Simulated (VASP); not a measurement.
# Hg3Pt (Pm-3m) in VASP: notebook

The runs below take Hg3Pt through single point, with PBE, RPBE.

Program: VASP 6.6.1. These are calculated values, not measurements. Logs are shortened: lines on timing, memory, paths and dates and some standing lists are left out, and cuts for length are marked.

### 1 Starting point

Symmetry: Pm-3m, No. 221, cubic system. Conventional cell: a = 4.344 Å, b = 4.344 Å, c = 4.344 Å, α = 90.00°, β = 90.00°, γ = 90.00°. Around Hg (site symmetry 4/mmm) lie 8 Hg at 3.07 Å and 4 Pt at 3.07 Å. Pt (site symmetry m-3m) has 12 Hg at 3.07 Å as nearest neighbours.

The cell comes from a database or a generator and needn't be the stable form of this composition.

### 2 Single point, PBE

File INCAR:

```
SYSTEM = Hg3Pt
  PREC = Accurate
  ENCUT = 520
  EDIFF = 1E-7
  ISMEAR = 0
  SIGMA = 0.1
  LREAL = .False.
  LASPH = .True.
  NELM = 80
  ALGO = Normal
  ISIF = 2
  LWAVE = .False.
  LCHARG = .True.
  GGA = PE
  LELF = .True.
  LVHAR = .True.
  NBANDS = 31
```

File KPOINTS:

```
regular mesh
0
Gamma
  4 4 4
  0 0 0
```

File POSCAR:

```
Hg3Pt
1.0
    4.3442210000      0.0000000000      0.0000000000
    0.0000000000      4.3442210000      0.0000000000
    0.0000000000      0.0000000000      4.3442210000
Hg Pt
3 1
Direct
    0.0000000000      0.5000000000      0.5000000000
    0.5000000000      0.0000000000      0.5000000000
    0.5000000000      0.5000000000      0.0000000000
    0.0000000000      0.0000000000      0.0000000000
```

Potentials or basis: VASP PAW PBE potentials, release 64 (Hg, Pt).

Run with:

```bash
cat potpaw_PBE.64/Hg/POTCAR potpaw_PBE.64/Pt/POTCAR > POTCAR
mpirun -np 1 vasp_std > vasp.out
```

OUTCAR:

```text
SYSTEM = Hg3Pt
   PREC = Accurate
   ENCUT = 520
   EDIFF = 1E-7
   ISMEAR = 0
   LREAL = .False.
   LASPH = .True.
   NELM = 80
   ISIF = 2
   GGA = PE

 ion  position               nearest neighbor table
   1  0.000  0.500  0.500-   2 3.07   3 3.07   4 3.07   3 3.07   4 3.07   2 3.07   4 3.07   4 3.07
                             2 3.07   3 3.07   3 3.07   2 3.07
   2  0.500  0.000  0.500-   1 3.07   3 3.07   4 3.07   3 3.07   4 3.07   1 3.07   3 3.07   3 3.07
                             1 3.07   4 3.07   4 3.07   1 3.07
   3  0.500  0.500  0.000-   1 3.07   2 3.07   4 3.07   1 3.07   2 3.07   2 3.07   4 3.07   2 3.07
                             1 3.07   4 3.07   1 3.07   4 3.07
   4  0.000  0.000  0.000-   1 3.07   2 3.07   3 3.07   1 3.07   2 3.07   1 3.07   3 3.07   1 3.07
                             2 3.07   3 3.07   2 3.07   3 3.07

  LATTYP: Found a simple cubic cell.
 ALAT       =     4.3442210000

  Lattice vectors:

 A1 = (   4.3442210000,   0.0000000000,   0.0000000000)
 A2 = (   0.0000000000,   4.3442210000,   0.0000000000)
 A3 = (   0.0000000000,   0.0000000000,   4.3442210000)

Analysis of symmetry for initial positions (statically):
=====================================================================
 Subroutine PRICEL returns:
 Original cell was already a primitive cell.

 Routine SETGRP: Setting up the symmetry group for a
 simple cubic supercell.

 Subroutine GETGRP returns: Found 48 space group operations
 (whereof 48 operations were pure point group operations)
 out of a pool of 48 trial point group operations.

The static configuration has the point symmetry O_h .

Analysis of symmetry for dynamics (positions and initial velocities):
=====================================================================
 Subroutine PRICEL returns:
 Original cell was already a primitive cell.

 Routine SETGRP: Setting up the symmetry group for a
 simple cubic supercell.

 Subroutine GETGRP returns: Found 48 space group operations
 (whereof 48 operations were pure point group operations)
 out of a pool of 48 trial point group operations.

The dynamic configuration has the point symmetry O_h .

 Subroutine INISYM returns: Found 48 space group operations
 (whereof 48 operations are pure point group operations),
 and found     1 'primitive' translations

----------------------------------------------------------------------------------------

                                     Primitive cell

[... 79 lines left out ...]
   EDIFF  = 0.1E-06   stopping-criterion for ELM
   LREAL  =      F    real-space projection
   EDIFFG = 0.1E-05   stopping-criterion for IOM
   NSW    =      0    number of steps for IOM
   IBRION =     -1    ionic relax: 0-MD 1-quasi-New 2-CG
   NFREE  =      0    steps in history (QN), initial steepest desc. (CG)
   ISIF   =      2    stress and relaxation
   ISYM   =      2    0-nonsym 1-usesym 2-fastsym
   POTIM  = 0.5000    time-step for ionic-motion
   TEBEG  =    0.0;   TEEND  =   0.0 temperature during run
   PSTRESS=    0.0 pullay stress
   NELECT =      46.0000    total number of electrons
   NUPDOWN=      -1.0000    fix difference up-down
   EMIN   =  10.00;   EMAX   =-10.00  energy-range for DOS
   EFERMI =   0.00;   METHOD = LEGACY
   ISMEAR =     0;   SIGMA  =   0.10  broadening in eV -4-tet -1-fermi 0-gaus
   EFERMI_NEDOS =   21; number of points for ismear=-14 and -15
   IALGO  =     38    algorithm
   IMIX   =      4    mixing-type and parameters
     AMIX     =   0.40;   BMIX     =  1.00
     AMIX_MAG =   1.60;   BMIX_MAG =  1.00
  volume/ion in A,a.u.               =      20.50       138.32
  Fermi-wavevector in a.u.,A,eV,Ry     =   1.350254  2.551610 24.805956  1.823186
  Thomas-Fermi vector in A             =   2.477774
   LORBIT       =      0    0 simple, 1 ext, 2 COOP (PROOUT), +10 PAW based schemes
   GGA     = PE    functional components
   LHFCALC =     F    Hartree Fock is set to
   AEXX    =    0.0000 exact exchange contribution
   IVDW    =     0    specifies the selected vdW correction
   LEPSILON=     F    determine dielectric tensor
   LRPA    =     F    only Hartree local field effects (RPA)
 non-spin polarized calculation
 Gauss-broadening in eV      SIGMA  =   0.10
  energy-cutoff  :      520.00
  volume of cell :       81.99
 maximum number of plane-waves:      2272
   NGX = 17   NGY = 17   NGZ = 17

 number of electron      45.9999994 magnetization

 Free energy of the ion-electron system (eV)
  ---------------------------------------------------
  ext. energy  EPLUGINS =         0.00000000
  ---------------------------------------------------
  free energy    TOTEN  =        -5.76599543 eV

  energy without entropy =       -5.74812256  energy(sigma->0) =       -5.75705900

 E-fermi :   4.7418     XC(G=0): -11.6751

 val. band max:        4.6845011139   @ k =   0.5000   0.2500   0.0000
 cond. band min:       4.7637863777   @ k =   0.5000   0.2500   0.0000
 fundamental gap:      0.0792852638
 Fermi energy:         4.7418108366

 k-point     1 :       0.0000    0.0000    0.0000
  band No.  band energies     occupation
      1      -5.1332      2.00000
      2      -3.9893      2.00000
      3      -3.7228      2.00000
      4      -3.7228      2.00000
      5      -3.7228      2.00000
      6      -3.4654      2.00000
[... 329 lines left out ...]
     30      17.9708      0.00000
     31      17.9708      0.00000

------------------------ aborting loop because EDIFF is reached ----------------------------------------

  FORCE on cell =-STRESS in cart. coord.  units (eV):
  Direction    XX          YY          ZZ          XY          YZ          ZX
  --------------------------------------------------------------------------------------
  -------------------------------------------------------------------------------------
  Total       -0.1434885     -0.1434885     -0.1434885      0.0000000      0.0000000      0.0000000
  in kB       -2.8040903     -2.8040903     -2.8040903      0.0000000      0.0000000      0.0000000
  external PRESSURE =      -2.8040903 kB  Pullay stress =       0.0000000 kB

 VOLUME and BASIS-vectors are now :
 -----------------------------------------------------------------------------
  energy-cutoff  :      520.00
  volume of cell :       81.99
      direct lattice vectors                 reciprocal lattice vectors
     4.344221000  0.000000000  0.000000000     0.230190867  0.000000000  0.000000000
     0.000000000  4.344221000  0.000000000     0.000000000  0.230190867  0.000000000
     0.000000000  0.000000000  4.344221000     0.000000000  0.000000000  0.230190867

 POSITION                                       TOTAL-FORCE (eV/Angst)
 -----------------------------------------------------------------------------------
      0.00000      2.17211      2.17211         0.000000      0.000000      0.000000
      2.17211      0.00000      2.17211         0.000000      0.000000      0.000000
      2.17211      2.17211      0.00000         0.000000      0.000000      0.000000
      0.00000      0.00000      0.00000         0.000000      0.000000      0.000000
 -----------------------------------------------------------------------------------
    total drift:                                0.000000     -0.000000     -0.000000

  FREE ENERGIE OF THE ION-ELECTRON SYSTEM (eV)
  ---------------------------------------------------
  free  energy   TOTEN  =        -5.7659954313 eV

  energy  without entropy=       -5.7481225636  energy(sigma->0) =       -5.75705900
```

OSZICAR:

```text
N       E                     dE             d eps       ncg     rms          rms(c)
DAV:   1     0.379567599447E+03    0.37957E+03   -0.23620E+04   620   0.146E+03
DAV:   2     0.477396632632E+01   -0.37479E+03   -0.35551E+03   662   0.381E+02
DAV:   3    -0.628530281048E+01   -0.11059E+02   -0.10953E+02   746   0.719E+01
DAV:   4    -0.633599456751E+01   -0.50692E-01   -0.50683E-01   676   0.446E+00
DAV:   5    -0.633638362239E+01   -0.38905E-03   -0.38905E-03   711   0.431E-01    0.109E+01
DAV:   6    -0.585427476543E+01    0.48211E+00   -0.17739E+00   714   0.122E+01    0.923E+00
DAV:   7    -0.579012807503E+01    0.64147E-01   -0.52383E-01   669   0.382E+00    0.487E+00
DAV:   8    -0.576733208787E+01    0.22796E-01   -0.10460E-01   648   0.245E+00    0.129E+00
DAV:   9    -0.576605740220E+01    0.12747E-02   -0.13221E-02   683   0.116E+00    0.208E-01
DAV:  10    -0.576596021639E+01    0.97186E-04   -0.39036E-04   648   0.119E-01    0.103E-01
DAV:  11    -0.576599472835E+01   -0.34512E-04   -0.82580E-05   690   0.699E-02    0.111E-02
DAV:  12    -0.576599475890E+01   -0.30554E-07   -0.41108E-06   683   0.175E-02    0.688E-03
DAV:  13    -0.576599548148E+01   -0.72258E-06   -0.92528E-07   683   0.789E-03    0.145E-03
DAV:  14    -0.576599543128E+01    0.50201E-07   -0.40743E-08   366   0.194E-03
   1 F= -.57659954E+01 E0= -.57570590E+01  d E =-.178729E-01
```

Wall time 9.8 s (1 thread of Intel Xeon 6975P-C (Granite Rapids), shared host); peak memory 0.18 GiB.

Results:

```
Free energy            : -5.7660 eV
Pressure               : -0.3 GPa
Band gap on the k mesh : none (metal or under the smearing width)
```

Caveat: the k mesh is coarse (spacing up to 0.36 Å⁻¹), so the values aren't converged.

(Part 1 of 2 ends here.)
